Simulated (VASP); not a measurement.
# Si (P6/mmm) in VASP: notebook, part 2 of 2

VASP 6.6.1. The steps go on from the part before.

### Step 4. Single point, r2SCAN (strain +0.015 along x and y, +0.000 along z)

POSCAR reads:

```
Si
1.0
    2.6598509571      0.0000000000      0.0000000000
   -1.3299254786      2.3034984991      0.0000000000
    0.0000000000      0.0000000000      2.4663543900
Si
1
Direct
    0.0000000000      0.0000000000      0.0000000000
```

INCAR.step1 reads:

```
SYSTEM = Si
ALGO     = Normal         ! electronic algorithm
EDIFF    = 1E-4           ! SCF threshold, eV
ENCUT    = 520            ! plane-wave cutoff, eV
GGA      = PE             ! functional
ISMEAR   = 0              ! smearing method
LASPH    = .TRUE.         ! aspherical terms in the spheres
LCHARG   = .FALSE.        ! write CHGCAR
LREAL    = .FALSE.        ! projectors in reciprocal space
LWAVE    = .TRUE.         ! write WAVECAR
NBANDS   = 8              ! bands
NELM     = 100            ! most SCF steps
PREC     = Accurate       ! precision mode
SIGMA    = 0.15           ! smearing width, eV
```

INCAR.step2 reads:

```
SYSTEM = Si
ALGO     = Normal         ! electronic algorithm
EDIFF    = 1E-7           ! SCF threshold, eV
ENCUT    = 520            ! plane-wave cutoff, eV
ISIF     = 2              ! what is computed and relaxed
ISMEAR   = 0              ! smearing method
ISTART   = 1            
LASPH    = .TRUE.         ! aspherical terms in the spheres
LCHARG   = .TRUE.         ! write CHGCAR
LELF     = .TRUE.         ! ELF
LMIXTAU  = .TRUE.       
LREAL    = .FALSE.        ! projectors in reciprocal space
LVHAR    = .TRUE.       
LWAVE    = .FALSE.        ! write WAVECAR
METAGGA  = R2SCAN         ! meta-GGA
NBANDS   = 8              ! bands
NELM     = 100            ! most SCF steps
PREC     = Accurate       ! precision mode
SIGMA    = 0.15           ! smearing width, eV
```

KPOINTS reads:

```
k-points
0
G
  24 24 20
  0 0 0
```

Potentials or basis: VASP PAW PBE potentials, release 64 (Si).

Run with:

```console
$ cat potpaw_PBE.64/Si/POTCAR > POTCAR
$ cp INCAR.step1 INCAR
$ mpirun -np 1 vasp_std > vasp.out
$ cp INCAR.step2 INCAR
$ mpirun -np 1 vasp_std > vasp.out
```

OUTCAR:

```text
SYSTEM = Si
   EDIFF = 1E-7
   ENCUT = 520
   ISIF = 2
   ISMEAR = 0
   ISTART = 1
   LASPH = .TRUE.
   LREAL = .FALSE.
   METAGGA = R2SCAN
   NELM = 100
   PREC = Accurate

 ion  position               nearest neighbor table
   1  0.000  0.000  0.000-

  LATTYP: Found a hexagonal cell.
 ALAT       =     2.6598509571
 C/A-ratio  =     0.9272528536

  Lattice vectors:

 A1 = (   2.6598509571,   0.0000000000,   0.0000000000)
 A2 = (  -1.3299254786,   2.3034984991,   0.0000000000)
 A3 = (   0.0000000000,   0.0000000000,   2.4663543900)

Analysis of symmetry for initial positions (statically):
=====================================================================
 Subroutine PRICEL returns:
 Original cell was already a primitive cell.

 Routine SETGRP: Setting up the symmetry group for a
 hexagonal supercell.

 Subroutine GETGRP returns: Found 24 space group operations
 (whereof 24 operations were pure point group operations)
 out of a pool of 24 trial point group operations.

The static configuration has the point symmetry D_6h.

Analysis of symmetry for dynamics (positions and initial velocities):
=====================================================================
 Subroutine PRICEL returns:
 Original cell was already a primitive cell.

 Routine SETGRP: Setting up the symmetry group for a
 hexagonal supercell.

 Subroutine GETGRP returns: Found 24 space group operations
 (whereof 24 operations were pure point group operations)
 out of a pool of 24 trial point group operations.

The dynamic configuration has the point symmetry D_6h.

 Subroutine INISYM returns: Found 24 space group operations
 (whereof 24 operations are pure point group operations),
 and found     1 'primitive' translations

----------------------------------------------------------------------------------------

                                     Primitive cell

[... 104 lines left out ...]
   EFERMI_NEDOS =   21; number of points for ismear=-14 and -15
   IALGO  =     38    algorithm
   IMIX   =      4    mixing-type and parameters
     AMIX     =   0.40;   BMIX     =  1.00
     AMIX_MAG =   1.60;   BMIX_MAG =  1.00
  volume/ion in A,a.u.               =      15.11       101.98
  Fermi-wavevector in a.u.,A,eV,Ry     =   1.051142  1.986370 15.033061  1.104899
  Thomas-Fermi vector in A             =   2.186173
   LORBIT       =      0    0 simple, 1 ext, 2 COOP (PROOUT), +10 PAW based schemes
   METAGGA = R2SCAN    functional components
   LHFCALC =     F    Hartree Fock is set to
   AEXX    =    0.0000 exact exchange contribution
   IVDW    =     0    specifies the selected vdW correction
   LEPSILON=     F    determine dielectric tensor
   LRPA    =     F    only Hartree local field effects (RPA)
 non-spin polarized calculation
 Gauss-broadening in eV      SIGMA  =   0.15
  energy-cutoff  :      520.00
  volume of cell :       15.11
 maximum number of plane-waves:       435
 NGX is ok and might be reduce to    20
   NGX =  9   NGY =  9   NGZ =  9

 number of electron       4.0000000 magnetization

 Free energy of the ion-electron system (eV)
  ---------------------------------------------------
  ext. energy  EPLUGINS =         0.00000000
  ---------------------------------------------------
  free energy    TOTEN  =        -8.32726096 eV

  energy without entropy =       -8.32258961  energy(sigma->0) =       -8.32492529

 E-fermi :   9.3758     XC(G=0): -11.5372

 val. band max:        9.3708412651   @ k =   0.2083   0.2083   0.0500
 cond. band min:       9.3846875409   @ k =   0.2500   0.2500   0.3000
 fundamental gap:      0.0138462758
 Fermi energy:         9.3758319049

 k-point     1 :       0.0000    0.0000    0.0000
  band No.  band energies     occupation
      1      -5.3109      2.00000
      2      17.3129      0.00000
      3      18.0312      0.00000
      4      19.7636      0.00000
      5      19.7636      0.00000
      6      22.0668      0.00000
      7      22.0668      0.00000
      8      27.7024      0.00000
[... 243 lines left out ...]
 k-point    24 :       0.4583    0.0417    0.0000
  band No.  band energies     occupation
      1       1.0728      2.00000
      2       2.6070      2.00000
      3      13.5375      0.00000
      4      17.0593      0.00000
      5      22.9449      0.00000
      6      25.6678      0.00000
      7      27.2327      0.00000
      8      30.0055      0.00000

 [... further k-points ...]
[... 5 lines left out ...]
  --------------------------------------------------------------------------------------
  -------------------------------------------------------------------------------------
  Total       -0.2029369     -0.2029369      0.0531749      0.0000000     -0.0000000      0.0000000
  in kB      -21.5164649    -21.5164649      5.6378914      0.0000000     -0.0000000      0.0000000
  external PRESSURE =     -12.4650128 kB  Pullay stress =       0.0000000 kB

 VOLUME and BASIS-vectors are now :
 -----------------------------------------------------------------------------
  energy-cutoff  :      520.00
  volume of cell :       15.11
      direct lattice vectors                 reciprocal lattice vectors
     2.659850957  0.000000000  0.000000000     0.375960915  0.217061136  0.000000000
    -1.329925479  2.303498499  0.000000000     0.000000000  0.434122271  0.000000000
     0.000000000  0.000000000  2.466354390     0.000000000  0.000000000  0.405456736

 POSITION                                       TOTAL-FORCE (eV/Angst)
 -----------------------------------------------------------------------------------
      0.00000      0.00000      0.00000        -0.000000      0.000000      0.000000
 -----------------------------------------------------------------------------------
    total drift:                               -0.000000      0.000000      0.000000

  FREE ENERGIE OF THE ION-ELECTRON SYSTEM (eV)
  ---------------------------------------------------
  free  energy   TOTEN  =        -8.3272609612 eV

  energy  without entropy=       -8.3225896114  energy(sigma->0) =       -8.32492529
```

OUTCAR.step1:

```text
SYSTEM = Si
   EDIFF = 1E-4
   ENCUT = 520
   GGA = PE
   ISMEAR = 0
   LASPH = .TRUE.
[... 483 lines left out ...]
 -----------------------------------------------------------------------------------
      0.00000      0.00000      0.00000        -0.000000      0.000000      0.000000
 -----------------------------------------------------------------------------------
    total drift:                                0.000000      0.000000     -0.000000

  FREE ENERGIE OF THE ION-ELECTRON SYSTEM (eV)
  ---------------------------------------------------
  free  energy   TOTEN  =        -5.1172139904 eV

  energy  without entropy=       -5.1123209098  energy(sigma->0) =       -5.11476745
```

OSZICAR.step1:

```text
N       E                     dE             d eps       ncg     rms          rms(c)
DAV:   1    -0.248110771577E+01   -0.24811E+01   -0.17990E+03 11624   0.380E+02
DAV:   2    -0.510745812409E+01   -0.26264E+01   -0.24997E+01 15768   0.304E+01
DAV:   3    -0.512483619083E+01   -0.17378E-01   -0.17356E-01 12432   0.253E+00
DAV:   4    -0.512485789307E+01   -0.21702E-04   -0.21701E-04 17424   0.945E-02
DAV:   5    -0.512485790061E+01   -0.75441E-08   -0.79301E-08 12464   0.103E-03    0.285E+00
DAV:   6    -0.512006643153E+01    0.47915E-02   -0.30436E-03 13096   0.255E-01    0.164E+00
DAV:   7    -0.511722555395E+01    0.28409E-02   -0.65740E-03 12688   0.387E-01    0.164E-01
DAV:   8    -0.511721399044E+01    0.11564E-04   -0.28874E-04 13032   0.957E-02
   1 F= -.51172140E+01 E0= -.51147675E+01  d E =-.489308E-02
```

Run time: 4 min. Hardware: 1 thread of AMD EPYC 7R43 (Zen 3), shared host; peak memory 0.14 GiB.

Results:

```
Free energy            : -8.3273 eV
Pressure               : -1.2 GPa
Band gap on the k mesh : zero (bands 2 and 3 overlap by 12.71 eV)
```

Stress tensor (GPa, compression positive):
```
-2.15  0.00  0.00
 0.00 -2.15  0.00
 0.00  0.00  0.56
```

Levels at points of the mesh, in eV from the Fermi level:
```csv
k point,band 1,band 2,band 3,band 4,band 5,band 6
"(0.00, 0.00, 0.00)",-14.69,7.94,8.66,10.39,10.39,12.69
"(0.50, 0.00, 0.00)",-8.09,-7.08,5.11,6.68,13.63,16.15
"(0.00, 0.00, 0.50)",-9.49,-7.41,14.38,14.38,15.65,15.65
"(0.50, 0.00, 0.50)",-3.04,-2.40,-1.90,1.83,9.09,12.77
```

Caveat: the cell differs from its parent crystal (strain +0.015 along x and y, +0.000 along z); the PAW data sets were made with another functional, which shifts forces and pressure a little.

### Step 5. Single point, r2SCAN (strain +0.030 along x and y, -0.015 along z)

POSCAR reads:

```
Si
1.0
    2.6991590993      0.0000000000      0.0000000000
   -1.3495795497      2.3375403489      0.0000000000
    0.0000000000      0.0000000000      2.4293590741
Si
1
Direct
    0.0000000000      0.0000000000      0.0000000000
```

INCAR.step1 reads:

```
SYSTEM = Si
ALGO = Normal ; EDIFF = 1E-4
ENCUT = 520 ; GGA = PE
ISMEAR = 0 ; LASPH = .True.
LCHARG = .False. ; LREAL = .False.
LWAVE = .True. ; NBANDS = 8
NELM = 80 ; PREC = Accurate
SIGMA = 0.15
```

INCAR.step2 reads:

```
SYSTEM = Si
ALGO = Normal ; EDIFF = 1E-7
ENCUT = 520 ; ISIF = 2
ISMEAR = 0 ; ISTART = 1
LASPH = .True. ; LCHARG = .True.
LELF = .True. ; LMIXTAU = .True.
LREAL = .False. ; LVHAR = .True.
LWAVE = .False. ; METAGGA = R2SCAN
NBANDS = 8 ; NELM = 80
PREC = Accurate ; SIGMA = 0.15
```

KPOINTS reads:

```
k-points
0
Gamma
  24 24 20
  0 0 0
```

Run with:

```console
$ cat potpaw_PBE.64/Si/POTCAR > POTCAR
$ cp INCAR.step1 INCAR
$ mpirun -np 1 vasp_std > vasp.out
$ cp INCAR.step2 INCAR
$ mpirun -np 1 vasp_std > vasp.out
```

Run time: 3.7 min. Hardware: 1 thread of AMD EPYC 7R43 (Zen 3), shared host; peak memory 0.14 GiB.

It converged, with:

| Quantity | Value |
| --- | --- |
| Free energy | -8.3148 eV |
| Pressure | -2.1 GPa |
| Band gap on the k mesh | zero (bands 2 and 3 overlap by 12.91 eV) |

Stress tensor (GPa, compression positive):
```
-4.74  0.00  0.00
 0.00 -4.74  0.00
 0.00  0.00  3.26
```

Levels at points of the mesh, in eV from the Fermi level:
| k point | band 1 | band 2 | band 3 | band 4 | band 5 |
| --- | --- | --- | --- | --- | --- |
| (0.00, 0.00, 0.00) | -14.55 | 8.14 | 9.54 | 9.65 | 9.65 |
| (0.50, 0.00, 0.00) | -8.28 | -7.01 | 4.67 | 6.44 | 14.22 |
| (0.00, 0.00, 0.50) | -9.02 | -7.27 | 13.91 | 13.91 | 15.56 |
| (0.50, 0.00, 0.50) | -2.68 | -2.58 | -1.72 | 1.91 | 8.92 |

Caveat: the cell differs from its parent crystal (strain +0.030 along x and y, -0.015 along z); the PAW data sets were made with another functional, which shifts forces and pressure a little.

### Step 6. Single point, r2SCAN (strain +0.015 along x and y, +0.015 along z)

POSCAR reads:

```
Si
1.0
    2.6598509571      0.0000000000      0.0000000000
   -1.3299254786      2.3034984991      0.0000000000
    0.0000000000      0.0000000000      2.5033497058
Si
1
Direct
    0.0000000000      0.0000000000      0.0000000000
```

INCAR.step1 reads:

```
  PREC = Accurate
  ENCUT = 520
  ISMEAR = 0
  SIGMA = 0.15
  LREAL = F
  LASPH = T
  NELM = 100
  NBANDS = 8
  GGA = PE
  ALGO = Normal
  EDIFF = 1E-4
  LWAVE = T
  LCHARG = F
```

INCAR.step2 reads:

```
  PREC = Accurate
  ENCUT = 520
  EDIFF = 1E-6
  ISMEAR = 0
  SIGMA = 0.15
  LREAL = F
  LASPH = T
  NELM = 100
  ALGO = Normal
  ISIF = 2
  LWAVE = F
  LCHARG = F
  METAGGA = R2SCAN
  LMIXTAU = T
  NBANDS = 8
  ISTART = 1
```

KPOINTS reads:

```
Automatic mesh
0
Gamma
  24 24 20
```

Potentials or basis: VASP PAW PBE potentials, release 64 (Si).

Run with:

```console
$ cat potpaw_PBE.64/Si/POTCAR > POTCAR
$ cp INCAR.step1 INCAR
$ mpirun -np 1 vasp_std > vasp.out
$ cp INCAR.step2 INCAR
$ mpirun -np 1 vasp_std > vasp.out
```

It took 4.2 min on 1 thread of AMD EPYC 7R43 (Zen 3), shared host; peak memory 0.15 GiB.

It converged, with:

```yaml
Free_energy: -8.3252 eV
Pressure: -2.9 GPa
Band_gap_on_the_k_mesh: zero (bands 2 and 3 overlap by 12.46 eV)
```

Stress tensor (GPa, compression positive):
```
-2.68  0.00  0.00
 0.00 -2.68  0.00
 0.00  0.00 -3.49
```

Levels at points of the mesh, in eV from the Fermi level:
| k point | band 1 | band 2 | band 3 | band 4 | band 5 |
| --- | --- | --- | --- | --- | --- |
| (0.00, 0.00, 0.00) | -14.54 | 7.80 | 8.08 | 10.53 | 10.53 |
| (0.50, 0.00, 0.00) | -7.92 | -6.96 | 5.25 | 6.80 | 13.06 |
| (0.00, 0.00, 0.50) | -9.62 | -7.30 | 14.27 | 14.27 | 15.58 |
| (0.50, 0.00, 0.50) | -3.14 | -2.26 | -2.05 | 1.91 | 8.98 |

Caveat: the cell differs from its parent crystal (strain +0.015 along x and y, +0.015 along z); the PAW data sets were made with another functional, which shifts forces and pressure a little.

### Step 7. Overview

| cell | gap on the mesh (eV) | pressure (GPa) |
| --- | --- | --- |
| a = 2.621, b = 2.621, c = 2.540 Å, angles 90.0, 90.0, 120.0°, 1 atom | none | -1.6 |
| a = 2.699, b = 2.699, c = 2.392 Å, angles 90.0, 90.0, 120.0°, 1 atom | none | 0.1 |
| a = 2.660, b = 2.660, c = 2.466 Å, angles 90.0, 90.0, 120.0°, 1 atom | none | -1.2 |
| a = 2.699, b = 2.699, c = 2.429 Å, angles 90.0, 90.0, 120.0°, 1 atom | none | -2.1 |
| a = 2.660, b = 2.660, c = 2.503 Å, angles 90.0, 90.0, 120.0°, 1 atom | none | -2.9 |

Alike in all rows: task single point; level r2SCAN; potentials or basis VASP PAW PBE potentials, release 64 (Si); no spin polarisation; k mesh 24 × 24 × 20; cutoff (eV) 520; smearing gaussian 0.15 eV.

Caveats: the PAW data sets were made with another functional, which shifts forces and pressure a little.

Absolute energies hang on the potentials; compare differences alone.
